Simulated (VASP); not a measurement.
# ZrH2 (Fm-3m) in VASP: notebook

One crystal, ZrH2, is run at these levels: PBE, PBE+rVV10; tasks: single point, relaxation of the atoms.

Program: VASP 6.6.1. These are calculated values, not measurements. Logs are shortened: lines on timing, memory, paths and dates and some standing lists are left out, and cuts for length are marked.

## 1. The structure

The structure is cubic, space group Fm-3m (No. 225). The conventional cell has a = 4.818 Å, b = 4.818 Å, c = 4.818 Å, α = 90.00°, β = 90.00°, γ = 90.00°. Zr (site symmetry m-3m) is surrounded by 8 H at 2.09 Å. H (site symmetry -43m) is surrounded by 4 Zr at 2.09 Å.

The cell is a database's computed one.

## 2. Single point, PBE

Input file INCAR:

```
SYSTEM = ZrH2
PREC = Accurate
ENCUT = 450
EDIFF = 1E-7
ISMEAR = 0
SIGMA = 0.02
LREAL = .FALSE.
LASPH = .TRUE.
NELM = 60
ALGO = Normal
ISIF = 2
LWAVE = .FALSE.
LCHARG = .FALSE.
GGA = PE
```

Input file KPOINTS:

```
Automatic mesh
0
G
  5 5 5
  0 0 0
```

Input file POSCAR:

```
ZrH2
1.0
    0.0000000000      2.4092250000      2.4092250000
    2.4092250000      0.0000000000      2.4092250000
    2.4092250000      2.4092250000      0.0000000000
Zr H
1 2
Direct
    0.0000000000      0.0000000000      0.0000000000
    0.2500000000      0.2500000000      0.2500000000
    0.7500000000      0.7500000000      0.7500000000
```

Potentials or basis: VASP PAW PBE potentials, release 64 (Zr_sv_GW, H_GW).

On the command line:

```sh
cat potpaw_PBE.64/Zr_sv_GW/POTCAR potpaw_PBE.64/H_GW/POTCAR > POTCAR
mpirun -np 1 vasp_std > vasp.out
```

OUTCAR:

```text
SYSTEM = ZrH2
   PREC = Accurate
   ENCUT = 450
   EDIFF = 1E-7
   ISMEAR = 0
   LREAL = .FALSE.
   LASPH = .TRUE.
   NELM = 60
   ISIF = 2
   GGA = PE

 ion  position               nearest neighbor table
   1  0.000  0.000  0.000-
   2  0.250  0.250  0.250-
   3  0.750  0.750  0.750-

  LATTYP: Found a face centered cubic cell.
 ALAT       =     4.8184500000

  Lattice vectors:

 A1 = (   0.0000000000,   2.4092250000,   2.4092250000)
 A2 = (   2.4092250000,   0.0000000000,   2.4092250000)
 A3 = (   2.4092250000,   2.4092250000,   0.0000000000)

Analysis of symmetry for initial positions (statically):
=====================================================================
 Subroutine PRICEL returns:
 Original cell was already a primitive cell.

 Routine SETGRP: Setting up the symmetry group for a
 face centered cubic supercell.

 Subroutine GETGRP returns: Found 48 space group operations
 (whereof 48 operations were pure point group operations)
 out of a pool of 48 trial point group operations.

The static configuration has the point symmetry O_h .

Analysis of symmetry for dynamics (positions and initial velocities):
=====================================================================
 Subroutine PRICEL returns:
 Original cell was already a primitive cell.

 Routine SETGRP: Setting up the symmetry group for a
 face centered cubic supercell.

 Subroutine GETGRP returns: Found 48 space group operations
 (whereof 48 operations were pure point group operations)
 out of a pool of 48 trial point group operations.

The dynamic configuration has the point symmetry O_h .

 Subroutine INISYM returns: Found 48 space group operations
 (whereof 48 operations are pure point group operations),
 and found     1 'primitive' translations

----------------------------------------------------------------------------------------

                                     Primitive cell

  volume of cell :      27.9680

  direct lattice vectors                    reciprocal lattice vectors
     0.000000000  2.409225000  2.409225000    -0.207535618  0.207535618  0.207535618
     2.409225000  0.000000000  2.409225000     0.207535618 -0.207535618  0.207535618
     2.409225000  2.409225000  0.000000000     0.207535618  0.207535618 -0.207535618

  length of vectors
     3.407158670  3.407158670  3.407158670     0.359462235  0.359462235  0.359462235

  position of ions in fractional coordinates (direct lattice)
     0.000000000  0.000000000  0.000000000
     0.250000000  0.250000000  0.250000000
     0.750000000  0.750000000  0.750000000

  ion indices of the primitive-cell ions
   primitive index   ion index
                 1           1
                 2           2
                 3           3

----------------------------------------------------------------------------------------

 KPOINTS: Automatic mesh

Automatic generation of k-mesh.
 Grid dimensions read from file:
 generate k-points for:    5    5    5

 Generating k-lattice:

  Cartesian coordinates                     Fractional coordinates (reciprocal lattice)
    -0.041507124  0.041507124  0.041507124     0.200000000  0.000000000  0.000000000
     0.041507124 -0.041507124  0.041507124     0.000000000  0.200000000  0.000000000
     0.041507124  0.041507124 -0.041507124     0.000000000  0.000000000  0.200000000

  Length of vectors
     0.071892447  0.071892447  0.071892447

  Shift w.r.t. Gamma in fractional coordinates (k-lattice)
     0.000000000  0.000000000  0.000000000

 Subroutine IBZKPT returns following result:
 ===========================================

 Found     10 irreducible k-points:

 Following reciprocal coordinates:
            Coordinates               Weight
  0.000000  0.000000  0.000000      1.000000
  0.200000  0.000000  0.000000      8.000000
  0.400000  0.000000  0.000000      8.000000
  0.200000  0.200000  0.000000      6.000000
  0.400000  0.200000  0.000000     24.000000
 -0.400000  0.200000  0.000000     24.000000
 -0.200000  0.200000  0.000000     12.000000
  0.400000  0.400000  0.000000      6.000000
 -0.400000  0.400000  0.000000     12.000000
 -0.400000  0.400000  0.200000     24.000000
   k-points           NKPTS =     10   k-points in BZ     NKDIM =     10   number of bands    NBANDS=     11
   number of dos      NEDOS =    301   number of ions     NIONS =      3
   total plane-waves  NPLWV =  13824
   dimension x,y,z NGX =    24 NGY =   24 NGZ =   24
   dimension x,y,z NGXF=    48 NGYF=   48 NGZF=   48
   ions per type =               1   2
   NGX,Y,Z   is equivalent  to a cutoff of  11.71, 11.71, 11.71 a.u.
   NGXF,Y,Z  is equivalent  to a cutoff of  23.42, 23.42, 23.42 a.u.
 SYSTEM =  ZrH2
   PREC   = accura    normal or accurate (medium, high low for compatibility)
   ISTART =      0    job   : 0-new  1-cont  2-samecut
   ICHARG =      2    charge: 1-file 2-atom 10-const
   ISPIN  =      1    spin polarized calculation?
   LNONCOLLINEAR =      F non collinear calculations
   LSORBIT =      F    spin-orbit coupling
   LASPH  =      T    aspherical Exc in radial PAW
   ENCUT  =  450.0 eV  33.07 Ry    5.75 a.u.   5.89  5.89  5.89*2*pi/ulx,y,z
   NELM   =     60;   NELMIN=  2; NELMDL= -5     # of ELM steps
   EDIFF  = 0.1E-06   stopping-criterion for ELM
   LREAL  =      F    real-space projection
   EDIFFG = 0.1E-05   stopping-criterion for IOM
   NSW    =      0    number of steps for IOM
   IBRION =     -1    ionic relax: 0-MD 1-quasi-New 2-CG
   NFREE  =      0    steps in history (QN), initial steepest desc. (CG)
   ISIF   =      2    stress and relaxation
   ISYM   =      2    0-nonsym 1-usesym 2-fastsym
   POTIM  = 0.5000    time-step for ionic-motion
   TEBEG  =    0.0;   TEEND  =   0.0 temperature during run
   PSTRESS=    0.0 pullay stress
   NELECT =      14.0000    total number of electrons
   NUPDOWN=      -1.0000    fix difference up-down
   EMIN   =  10.00;   EMAX   =-10.00  energy-range for DOS
   EFERMI =   0.00;   METHOD = LEGACY
   ISMEAR =     0;   SIGMA  =   0.02  broadening in eV -4-tet -1-fermi 0-gaus
   EFERMI_NEDOS =   21; number of points for ismear=-14 and -15
   IALGO  =     38    algorithm
   IMIX   =      4    mixing-type and parameters
     AMIX     =   0.40;   BMIX     =  1.00
     AMIX_MAG =   1.60;   BMIX_MAG =  1.00
  volume/ion in A,a.u.               =       9.32        62.91
  Fermi-wavevector in a.u.,A,eV,Ry     =   1.299861  2.456381 22.988919  1.689638
  Thomas-Fermi vector in A             =   2.431097
   LORBIT       =      0    0 simple, 1 ext, 2 COOP (PROOUT), +10 PAW based schemes
   GGA     = PE    functional components
   LHFCALC =     F    Hartree Fock is set to
   AEXX    =    0.0000 exact exchange contribution
   IVDW    =     0    specifies the selected vdW correction
   LEPSILON=     F    determine dielectric tensor
   LRPA    =     F    only Hartree local field effects (RPA)
 non-spin polarized calculation
 Gauss-broadening in eV      SIGMA  =   0.02
  energy-cutoff  :      450.00
  volume of cell :       27.97
 maximum number of plane-waves:       620
   NGX = 11   NGY = 11   NGZ = 11

 number of electron      13.9999996 magnetization

 Free energy of the ion-electron system (eV)
  ---------------------------------------------------
  ext. energy  EPLUGINS =         0.00000000
  ---------------------------------------------------
  free energy    TOTEN  =       -18.73644688 eV

  energy without entropy =      -18.73529640  energy(sigma->0) =      -18.73587164

 E-fermi :   8.3344     XC(G=0): -11.1281

 val. band max:        8.1816068802   @ k =   0.4000   0.0000   0.0000
 cond. band min:       8.3439498421   @ k =   0.2000   0.0000   0.0000
 fundamental gap:      0.1623429619
 Fermi energy:         8.3344111948

 k-point     1 :       0.0000    0.0000    0.0000
  band No.  band energies     occupation
      1     -41.0073      2.00000
      2     -18.7681      2.00000
      3     -18.7681      2.00000
      4     -18.7681      2.00000
      5      -1.3261      2.00000
      6       6.8778      2.00000
      7       7.9866      2.00000
      8       7.9866      2.00000
      9       7.9866      2.00000
     10      10.5259      0.00000
     11      10.5259      0.00000

 k-point     2 :       0.2000    0.0000    0.0000
  band No.  band energies     occupation
      1     -40.9813      2.00000
      2     -18.9992      2.00000
      3     -18.7957      2.00000
      4     -18.7957      2.00000
      5      -0.4361      2.00000
      6       4.3659      2.00000
      7       8.3439      0.50000
      8       8.3439      0.50000
      9      10.3141      0.00000
     10      10.3141      0.00000
     11      11.5577      0.00000

 k-point     3 :       0.4000    0.0000    0.0000
  band No.  band energies     occupation
      1     -40.9397      2.00000
      2     -19.3535      2.00000
      3     -18.8403      2.00000
      4     -18.8403      2.00000
      5       0.7796      2.00000
      6       3.6065      2.00000
      7       8.1816      2.00000
      8       8.1816      2.00000
      9      11.4629      0.00000
     10      11.4629      0.00000
     11      12.9461      0.00000
[... 71 lines left out ...]
 k-point     9 :      -0.4000    0.4000    0.0000
  band No.  band energies     occupation
      1     -40.9091      2.00000
      2     -19.3230      2.00000
      3     -19.0840      2.00000
      4     -18.9509      2.00000
      5       1.9854      2.00000
      6       3.2952      2.00000
      7       5.5383      2.00000
      8      10.7489      0.00000
      9      11.6453      0.00000
     10      13.0655      0.00000
     11      13.0659      0.00000

 k-point    10 :      -0.4000    0.4000    0.2000
  band No.  band energies     occupation
      1     -40.9142      2.00000
      2     -19.2610      2.00000
      3     -19.1017      2.00000
      4     -18.9457      2.00000
      5       2.4590      2.00000
      6       2.5036      2.00000
      7       6.2647      2.00000
      8       9.6577      0.00000
      9      11.2003      0.00000
     10      12.8132      0.00000
     11      14.9204      0.00000

------------------------ aborting loop because EDIFF is reached ----------------------------------------

  FORCE on cell =-STRESS in cart. coord.  units (eV):
  Direction    XX          YY          ZZ          XY          YZ          ZX
  --------------------------------------------------------------------------------------
  -------------------------------------------------------------------------------------
  Total       -0.3961937     -0.3961937     -0.3961937      0.0000000      0.0000000      0.0000000
  in kB      -22.6963553    -22.6963553    -22.6963553      0.0000000      0.0000000      0.0000000
  external PRESSURE =     -22.6963553 kB  Pullay stress =       0.0000000 kB

 VOLUME and BASIS-vectors are now :
 -----------------------------------------------------------------------------
  energy-cutoff  :      450.00
  volume of cell :       27.97
      direct lattice vectors                 reciprocal lattice vectors
     0.000000000  2.409225000  2.409225000    -0.207535618  0.207535618  0.207535618
     2.409225000  0.000000000  2.409225000     0.207535618 -0.207535618  0.207535618
     2.409225000  2.409225000  0.000000000     0.207535618  0.207535618 -0.207535618

 POSITION                                       TOTAL-FORCE (eV/Angst)
 -----------------------------------------------------------------------------------
      0.00000      0.00000      0.00000        -0.000000     -0.000000     -0.000000
      1.20461      1.20461      1.20461        -0.000000      0.000000      0.000000
      3.61384      3.61384      3.61384         0.000000      0.000000     -0.000000
 -----------------------------------------------------------------------------------
    total drift:                               -0.000000      0.000000      0.000000

  FREE ENERGIE OF THE ION-ELECTRON SYSTEM (eV)
  ---------------------------------------------------
  free  energy   TOTEN  =       -18.7364468762 eV

  energy  without entropy=      -18.7352964021  energy(sigma->0) =      -18.73587164
```

Wall time 8.4 s (1 thread of Intel Xeon Platinum 8488C (Sapphire Rapids), shared host); peak memory 0.14 GiB.

Results:

* Free energy: -18.7364 eV
* Pressure: -2.3 GPa
* Band gap on the k mesh: none (metal or under the smearing width)

Caveat: the k mesh is coarse (spacing up to 0.45 Å⁻¹), so the values aren't converged.

## 3. Single point, PBE

Input file INCAR:

```
ALGO = Fast ; EDIFF = 1E-7
ENCUT = 520 ; GGA = PE
ISIF = 2 ; ISMEAR = 0
LASPH = True ; LCHARG = True
LELF = True ; LREAL = False
LVHAR = True ; LWAVE = False
NELM = 100 ; PREC = Accurate
SIGMA = 0.1
```

Input file KPOINTS:

```
k-points
0
Gamma
  10 10 10
```

POSCAR is that of step 2.

Potentials or basis: VASP PAW PBE potentials, release 64 (Zr_sv, H).

On the command line:

```sh
cat potpaw_PBE.64/Zr_sv/POTCAR potpaw_PBE.64/H/POTCAR > POTCAR
mpirun -np 1 vasp_std > vasp.out
```

Wall time 46 s (1 thread of AMD EPYC 9R45 (Zen 5), shared host); peak memory 0.13 GiB.

The run converged. Its results:

```yaml
Free_energy: -16.9861 eV
Pressure: -0.9 GPa
Band_gap_on_the_k_mesh: none (metal or under the smearing width)
```

Levels at points of the mesh, in eV from the Fermi level:
```csv
k point,band 5,band 6,band 7,band 8,band 9,band 10
"(0.00, 0.00, 0.00)",-9.64,-1.45,-0.32,-0.32,-0.32,2.22
"(0.50, 0.00, 0.00)",-7.45,-4.55,-0.21,-0.21,3.56,3.56
"(0.50, 0.50, 0.00)",-6.58,-4.66,-3.35,3.72,3.80,3.80
```

## 4. Single point, PBE

Input file run.py:

```python
from ase.calculators.vasp import Vasp
from ase.dft.bandgap import bandgap
from ase.io import read

atoms = read('POSCAR')
calc = Vasp(
    directory='calc',
    xc='pbe',
    pp='PBE',
    setups='materialsproject',
    prec='Accurate',
    encut=520,
    ediff=1e-07,
    ismear=0,
    sigma=0.1,
    lreal=False,
    lasph=True,
    nelm=100,
    algo='Fast',
    isif=2,
    lwave=False,
    lcharg=False,
    kpts=[10, 10, 10],
    gamma=True,
)
atoms.calc = calc

print('energy (eV):', atoms.get_potential_energy())
print('free energy (eV):', atoms.get_potential_energy(force_consistent=True))
print('forces (eV/A):')
print(atoms.get_forces())
print('stress (eV/A^3, Voigt):', atoms.get_stress())
print('Fermi level (eV):', calc.get_fermi_level())
gap, top, bottom = bandgap(calc)
print('band gap (eV):', gap, 'from (spin, k, band)', top, 'to', bottom)
```

POSCAR is that of step 3.

On the command line:

```sh
python run.py
```

Run time: 48 s. Hardware: 1 thread of AMD EPYC 9R45 (Zen 5), shared host; peak memory 0.13 GiB.

It converged, with:

| Quantity | Value |
| --- | --- |
| Free energy | -16.9861 eV |
| Pressure | -0.9 GPa |
| Band gap on the k mesh | none (metal or under the smearing width) |

Levels at points of the mesh, in eV from the Fermi level:
```
           k point  band 5  band 6  band 7  band 8  band 9  band 10
(0.00, 0.00, 0.00)   -9.64   -1.45   -0.32   -0.32   -0.32     2.22
(0.50, 0.00, 0.00)   -7.45   -4.55   -0.21   -0.21    3.56     3.56
(0.50, 0.50, 0.00)   -6.58   -4.66   -3.35    3.72    3.80     3.80
```

[end of part 1 of 2]
